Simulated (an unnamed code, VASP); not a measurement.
**MgHgO2 in two plane-wave programs**

One calculation is typed for both programs; each brings its own data sets and cutoff. How far apart do they land? The cell is invented: As first built, before any earlier steps moved the atoms (in the runner's words): it takes the BaSrO2 structure with some of its atoms replaced by other elements, volume scaled by an estimate. It may not be a known or stable phase. The cell is taken from a series of runs on this material, whose earlier steps may have relaxed, scaled, displaced or heated it; both programs get it as it stands.

Program: the unnamed code. Level of theory: plane waves, with VASP 6.6.1 beside it; electric field gradients at PBE. Results are calculated unless marked as measured.

**1. Starting point**

It takes space group P4/mmm (No. 123, tetragonal). The conventional cell has a = 3.329 Å, b = 3.329 Å, c = 4.668 Å, α = 90.00°, β = 90.00°, γ = 90.00°. Nearest to Hg lie 6 O at 2.33 to 2.35 Å. Mg has 6 O at 2.33 to 2.35 Å nearest. Nearest to O lie 2 Mg at 2.33 Å and 4 Hg at 2.35 Å. Nearest to O lie 2 Hg at 2.33 Å and 4 Mg at 2.35 Å. As first built, before any earlier steps moved the atoms (in the runner's words): sites of the BaSrO2 structure (space group 123) filled with other elements, volume scaled by an estimate. Farther neighbours and most contacts between anions are not listed.

**2. The unnamed code: electric field gradients, PBE**

The unnamed code runs on its default PAW (the set named soft_2) files.

Field gradients test the density near the nuclei, where the PAW reconstruction matters most.

Input file input.yaml:

```yaml
crystal:
  lattice:
    - [3.3285917609, 0.0, 0.0]
    - [0.0, 3.3285917609, 0.0]
    - [0.0, 0.0, 4.6680477261]
  atoms:
    - { symbol: Hg, position: [0.0, 0.0, 0.0] }
    - { symbol: Mg, position: [0.5, 0.5, 0.5] }
    - { symbol: O, position: [0.5, 0.5, 0.0] }
    - { symbol: O, position: [0.0, 0.0, 0.5] }
hamiltonian:
  xc: pbe
  pseudopotentials: { kind: paw }
kpoints:
  mp_grid: { grid: [8, 8, 6] }
scf:
  occupations: { method: gaussian, width: 0.05 }
  n_extra_bands: 5
output:
  forces: true
  stress: true
  eigenvalues: true
  efg: {}
```

Started as:

```
$ dft run input.yaml --threads 2 --pin off --max-ram 4608MiB --backend cpu --events-out ev --progress --plain --runs-dir out
```

Numbers of over 12 decimals in the logs are rounded to 6 here.

Output:

```text
scf.n_extra_bands = 5 over 21 filled bands (N_el = 42.0): the run solves 26 bands
Hg: output.efg is read without spin–orbit coupling, which moves field gradients at and beside such atoms by some per cent and up to a factor of two; PAW files take it under magnetization.noncollinear and magnetization.spin_orbit
Engine: dft, aarch64-unknown-linux-gnu
Pseudopotentials: kind: paw
Pseudopotential: Hg, paw, valence charge 20, recommended cutoff 420 eV (normal), Hg.paw
Pseudopotential: Mg, paw, valence charge 10, recommended cutoff 420 eV (normal), Mg.paw
Pseudopotential: O, paw, valence charge 6, recommended cutoff 420 eV (normal), O.paw
Functional definition: PBE
  parameter kappa = 0.804
  parameter beta = 0.066725
  exchange = pbe_x(kappa = kappa, mu = beta*pi^2/3)
  correlation = pbe_c(beta = beta)
Crystal: 4 atoms, lattice volume = 51.720 Å³
Basis set: ecut = 420 eV, 1023 PW (Γ), exchange–correlation on 48×48×64 points (8 copies of the dense FFT grid, shifted against one another)
Bands: 26, of which v1, the nominal top of the filled ones, is band 21 counted from 1 (20 counted from 0)
Symmetry: 16 space group operations
Space group: P4/mmm (ITA 123), of the structure as read, at distance tolerance 3.7e-5 Å
k-points: 60 of 384
Non-local potential: Hg, projectors of the file, l = 0: 3, l = 1: 2, l = 2: 2, l = 3: 1
Non-local potential: Mg, projectors of the file, l = 0: 3, l = 1: 2, l = 2: 1
Non-local potential: O, projectors of the file, l = 0: 2, l = 1: 2, l = 2: 1
PAW form: soft (Blöchl's): semilocal exchange-correlation on the pseudo side does not see the compensation charge
PAW one-centre angular grid: Hg, 590 points (default); XC on 64 Gauss nodes
PAW one-centre angular grid: Mg, 110 points (default); XC on 64 Gauss nodes
PAW one-centre angular grid: O, 110 points (default); XC on 64 Gauss nodes
Initial density: superposition of atomic densities (neutral atoms: chi_scale 0, normalization atom), corrected by the library's trained network
Initial wavefunctions: pseudopotential atomic-orbital guess
Functional: x = pbe(κ = 0.804, μ = 0.219515), c = pbe(β = 0.066725)
SCF iter   1: F=—  HF=-16871.948442 eV  |F-HF|=—  |Δ(HF+E_count)|=         —  Δρ=2.35e-3  dr2=4.57e-3  ethr=1.77e-3  ⟨swp⟩=5.7  Hψ=6068  notcnv=0
preconditioner: auto → Kerker (q_TF=auto, 2.635 Å⁻¹)  [metal: Δε(μ)=0.006 eV  Ē_g=12.813 eV  σ=0.050 eV  W_gap=0.07  n_scr=14 (ndim 8)  ℏωp=26.3 eV  f_vac=0.000  D(μ)=1.30/eV (n_scr^D=6)]
SCF iter   2: F=—  HF=-16871.950346 eV  |F-HF|=—  |Δ(HF+E_count)|=   1.90e-3  Δρ=1.43e-3  dr2=2.35e-3  ethr=1.09e-5  ⟨swp⟩=2.1  Hψ=2738  notcnv=0
SCF iter   3: F=—  HF=-16871.949875 eV  |F-HF|=—  |Δ(HF+E_count)|=   4.71e-4  Δρ=4.89e-4  dr2=4.32e-4  ethr=5.60e-6  ⟨swp⟩=1.5  Hψ=1583  notcnv=0
SCF iter   4: F=—  HF=-16871.949715 eV  |F-HF|=—  |Δ(HF+E_count)|=   1.61e-4  Δρ=2.56e-4  dr2=8.37e-5  ethr=1.03e-6  ⟨swp⟩=2.1  Hψ=1855  notcnv=0
SCF iter   5: F=—  HF=-16871.949887 eV  |F-HF|=—  |Δ(HF+E_count)|=   1.73e-4  Δρ=9.52e-5  dr2=4.70e-6  ethr=1.99e-7  ⟨swp⟩=2.0  Hψ=2149  notcnv=0  defer=1
SCF iter   6: F=—  HF=-16871.949887 eV  |F-HF|=—  |Δ(HF+E_count)|=   7.25e-8  Δρ=2.66e-5  dr2=3.96e-7  ethr=1.12e-8  ⟨swp⟩=2.2  Hψ=1937  notcnv=0  defer=1
SCF iter   7: F=-16871.949887 eV  HF=-16871.949887 eV  |F-HF|=3.14e-9  |Δ(HF+E_count)|=   1.92e-8  Δρ=4.94e-6  dr2=1.37e-8  ethr=2.38e-10  ⟨swp⟩=7.5  Hψ=6453  notcnv=0
SCF 1 converged in 7 iterations: F = -16871.949887 eV  dr2 = 1.37e-8
  greatest PAW one-centre occupation: 1.000 electrons in one spin orbital (limit 2), on the Hg atom at site 0 (counted from 0), in its partial waves of l = 0
SCF converged after 7 iterations
Free energy (F): -16871.949887 eV
Harris-Foulkes:  -16871.949887 eV  (|F-HF|=3.14e-9)
Internal energy: -16871.948488 eV  (E = F + TS)
E sigma→0 (E₀):  -16871.949188 eV
Entropy (-TS):   -0.001399 eV (-0.350 meV/atom)
Fermi energy:    11.189576 eV
--- Per-component energies (eV) ---
  E_band       = -704.440709
  E_kinetic    = 1027.595790
  E_local      = -4569.212787  (includes V_loc(G=0)·N_el)
  E_nonlocal   = 266.353370
  E_hartree    = 1799.459063
  E_xc         = -396.675070
  E_vxc        = -487.698057  (∫ρ·V_xc dr)
  E_paw        = -10552.976218  (= ΣΔE_a)
  E_vpaw       = -540.401760  (= ΣTr[D̂ρ^β])
  E_aug_tail   = 0.005818  (compensation charges beyond the density's cutoff)
  E_ewald      = -4446.498455
  E_smearing   = -0.001399  (= −TS)
  E_closure    = 0.000000  (closes the sum)
  Σ components = -16871.949887   (vs F -16871.949887, Δ=0.00e0)
--- Forces (eV/Å), atoms counted from 1 ---
  atom   1  Hg     0.00000000     0.00000000     0.00000000
  atom   2  Mg     0.00000000     0.00000000     0.00000000
  atom   3  O      0.00000000     0.00000000     0.00000000
  atom   4  O     -0.00000000    -0.00000000     0.00000000
  max |Σ_I F_I| component: 6.00e-29 eV/Å
--- Stress (GPa, compression-positive) ---
       -0.469751       0.000000       0.000000
        0.000000      -0.469751       0.000000
        0.000000       0.000000      -0.549962
  P = ⅓ Tr σ = -0.4965 GPa (-4.965 kbar)
--- PAW observables at the nuclei: V_zz in 10²¹ V/m², potentials from the cell's mean, atoms counted from 1 ---
  atom   1  Hg V_zz =    -0.980547   η = 0.0000   by run symmetry: allowed
            electrostatic potential = -16791.756839 V   contact ρ = none
  atom   2  Mg V_zz =    -0.088489   η = 0.0000   by run symmetry: allowed
            electrostatic potential = -1105.765829 V   contact ρ = none
  atom   3  O  V_zz =    -3.983832   η = 0.0000   by run symmetry: allowed
            electrostatic potential = -626.709688 V   contact ρ = none
  atom   4  O  V_zz =    +4.696687   η = 0.0000   by run symmetry: allowed
            electrostatic potential = -626.621242 V   contact ρ = none
--- Band table (eV; the first three rows and the last of 60) ---
  k-point 0: bands = [... 17 lower, 7.9561, 8.8926, 8.9498, 8.9498, 9.4335, 14.7407, 18.9974, 19.4232, ... 1 higher]
  k-point 1: bands = [... 17 lower, 8.0461, 8.1567, 8.9636, 8.9636, 10.7101, 14.8599, 19.0398, 19.3662, ... 1 higher]
  k-point 2: bands = [... 17 lower, 8.2080, 8.2080, 8.9989, 8.9989, 12.4242, 14.8395, 19.2537, 19.5696, ... 1 higher]
  k-point 59: bands = [... 17 lower, 7.7203, 7.9756, 7.9756, 8.7971, 15.0136, 17.8010, 18.2940, 18.2940, ... 1 higher]
```

It took 2.8 s on 2 threads of Arm Neoverse V1, shared host; peak memory 0.41 GiB.

In the SCF lines HF is the Harris–Foulkes energy and dr2 the Hartree energy of the density residual, in eV; the loop may stop once dr2 is under the threshold and the program's other checks hold. Hψ counts applications of the Hamiltonian.

The run ends at a pressure of -0.50 GPa.

**3. VASP: electric field gradients, PBE**

The same cell, functional, mesh and smearing now go to VASP, with its own data sets and cutoff.

Lines of VASP's logs that name or quote its potential files are left out.

Input file INCAR:

```
SYSTEM = MgHgO2
PREC = Accurate
ENCUT = 690
EDIFF = 1E-06
NELM = 100
ISMEAR = 0
SIGMA = 0.05
LREAL = .FALSE.
ALGO = Normal
GGA = PE
NBANDS = 27
LORBIT = 11
LWAVE = .FALSE.
LCHARG = .FALSE.
KPAR = 2
ISIF = 2
LEFG = .TRUE.
LASPH = .TRUE.
```

Input file POSCAR:

```
MgHgO2
1.0
    3.3285917609      0.0000000000      0.0000000000
    0.0000000000      3.3285917609      0.0000000000
    0.0000000000      0.0000000000      4.6680477261
Hg Mg O
1 1 2
Direct
    0.0000000000      0.0000000000      0.0000000000
    0.5000000000      0.5000000000      0.5000000000
    0.5000000000      0.5000000000      0.0000000000
    0.0000000000      0.0000000000      0.5000000000
```

Input file KPOINTS:

```
Automatic mesh
0
Gamma
8 8 6
0 0 0
```

PAW data sets: Hg_sv_GW, Mg_sv_GW and O_GW (PBE family, release 64).

Started as:

```
$ mpirun -np 2 vasp_std
```

Output:

```text
[banner, memory and clock lines left out]
running    2 mpi-ranks, on    1 nodes
 distrk:  each k-point on    1 cores,    2 groups
 distr:  one band on    1 cores,    1 groups

 POSCAR found type information on POSCAR HgMgO
 POSCAR found :  3 types and       4 ions
 LDA part: xc-table for (Slater+PW92), standard interpolation
 POSCAR, INCAR and KPOINTS ok, starting setup
 FFT: planning ... GRIDC
 FFT: planning ... GRID_SOFT
 FFT: planning ... GRID
 WAVECAR not read
 entering main loop
       N       E                     dE             d eps       ncg     rms          rms(c)
DAV:   1     0.896526154574E+03    0.89653E+03   -0.27950E+04  3710   0.332E+03
DAV:   2     0.101584992875E+03   -0.79494E+03   -0.76427E+03  3624   0.113E+03
DAV:   3    -0.233989394334E+02   -0.12498E+03   -0.12048E+03  4729   0.435E+02
DAV:   4    -0.357158947130E+02   -0.12317E+02   -0.12255E+02  5032   0.147E+02
DAV:   5    -0.364849614956E+02   -0.76907E+00   -0.76851E+00  4807   0.326E+01    0.286E+01
DAV:   6    -0.311982365617E+02    0.52867E+01   -0.22472E+01  5344   0.703E+01    0.250E+01
DAV:   7    -0.308637564964E+02    0.33448E+00   -0.26629E+00  4659   0.216E+01    0.176E+01
DAV:   8    -0.307816919709E+02    0.82065E-01   -0.21808E+00  4826   0.159E+01    0.328E+00
DAV:   9    -0.306315441782E+02    0.15015E+00   -0.98463E-01  5201   0.123E+01    0.172E+00
DAV:  10    -0.306341106890E+02   -0.25665E-02   -0.82801E-02  4441   0.337E+00    0.152E+00
DAV:  11    -0.306321970928E+02    0.19136E-02   -0.11019E-02  5440   0.142E+00    0.205E-01
DAV:  12    -0.306322751111E+02   -0.78018E-04   -0.12532E-03  4491   0.410E-01    0.202E-01
DAV:  13    -0.306322098804E+02    0.65231E-04   -0.26411E-04  5167   0.207E-01    0.295E-02
DAV:  14    -0.306322115149E+02   -0.16345E-05   -0.29389E-05  4705   0.663E-02    0.639E-03
DAV:  15    -0.306322110481E+02    0.46677E-06   -0.17807E-06  2522   0.211E-02
ion   1
     0.0000000     0.0000000     0.0000000    -0.1262140     0.0000000     0.0000000
     0.0000680     0.0000000     0.0000000    -0.1262140     0.0000000     0.0000000
     0.0000937     0.0000000     0.0000000    -0.1262140     0.0000000     0.0000000
     0.0001290     0.0000000     0.0000000    -0.1262140     0.0000000     0.0000000
     0.0001777     0.0000000     0.0000000    -0.1262140     0.0000000     0.0000000

     0.0000000     0.0000000     0.0000000    11.7714476     0.0000000     0.0000000
     0.0000680     0.0000000     0.0000000    11.7255830     0.0000000     0.0000000
     0.0000937     0.0000000     0.0000000    11.7034406     0.0000000     0.0000000
     0.0001290     0.0000000     0.0000000    11.6695198     0.0000000     0.0000000
     0.0001777     0.0000000     0.0000000    11.6177824     0.0000000     0.0000000

ion   2
     0.0000000     0.0000000     0.0000000     0.0466655     0.0000000     0.0000000
     0.0000337     0.0000000     0.0000000     0.0466655     0.0000000     0.0000000
     0.0000464     0.0000000     0.0000000     0.0466655     0.0000000     0.0000000
     0.0000638     0.0000000     0.0000000     0.0466655     0.0000000     0.0000000
     0.0000879     0.0000000     0.0000000     0.0466655     0.0000000     0.0000000

     0.0000000     0.0000000     0.0000000     0.6606796     0.0000000     0.0000000
     0.0000337     0.0000000     0.0000000     0.6606789     0.0000000     0.0000000
     0.0000464     0.0000000     0.0000000     0.6606785     0.0000000     0.0000000
     0.0000638     0.0000000     0.0000000     0.6606777     0.0000000     0.0000000
     0.0000879     0.0000000     0.0000000     0.6606765     0.0000000     0.0000000

ion   3
     0.0000000     0.0000000    -0.0000000    12.0773099    -0.0000000    -0.0000000
     0.0000293     0.0000000    -0.0000000    12.0773098    -0.0000000    -0.0000000
     0.0000403     0.0000000    -0.0000000    12.0773098    -0.0000000    -0.0000000
     0.0000555     0.0000000    -0.0000000    12.0773096    -0.0000000    -0.0000000
     0.0000765     0.0000000    -0.0000000    12.0773093    -0.0000000    -0.0000000

     0.0000000     0.0000000    -0.0000000    32.6263283    -0.0000000    -0.0000000
     0.0000293     0.0000000    -0.0000000    32.6263205    -0.0000000    -0.0000000
     0.0000403     0.0000000    -0.0000000    32.6263153    -0.0000000    -0.0000000
     0.0000555     0.0000000    -0.0000000    32.6263064    -0.0000000    -0.0000000
     0.0000765     0.0000000    -0.0000000    32.6262915    -0.0000000    -0.0000000

ion   4
     0.0000000    -0.0000000     0.0000000   -13.9797201     0.0000000    -0.0000000
     0.0000293    -0.0000000     0.0000000   -13.9797200     0.0000000    -0.0000000
     0.0000403    -0.0000000     0.0000000   -13.9797199     0.0000000    -0.0000000
     0.0000555    -0.0000000     0.0000000   -13.9797197     0.0000000    -0.0000000
     0.0000765    -0.0000000     0.0000000   -13.9797194     0.0000000    -0.0000000

     0.0000000    -0.0000000     0.0000000   -38.3385378     0.0000000    -0.0000000
     0.0000293    -0.0000000     0.0000000   -38.3385285     0.0000000    -0.0000000
     0.0000403    -0.0000000     0.0000000   -38.3385223     0.0000000    -0.0000000
     0.0000555    -0.0000000     0.0000000   -38.3385118     0.0000000    -0.0000000
     0.0000765    -0.0000000     0.0000000   -38.3384941     0.0000000    -0.0000000

   1 F= -.30632211E+02 E0= -.30631513E+02  d E =-.139574E-02
```

Hardware: 2 MPI ranks of AMD EPYC 9R45 (Zen 5), shared host.

(Part 1 of 2 ends here.)

[Lines on the potential files, build, host, timing and source positions are cut from VASP's logs without a mark.]

[Logs are printed without paths, hosts, clocks, repeated set-up lines and the standing remarks that a program may print on its own settings, such as how far it seeks lower states.]

[Hosts, paths, dates, database ids (printed as entryN), source tags and the programs' standing remarks are cut or masked in the printed files.]
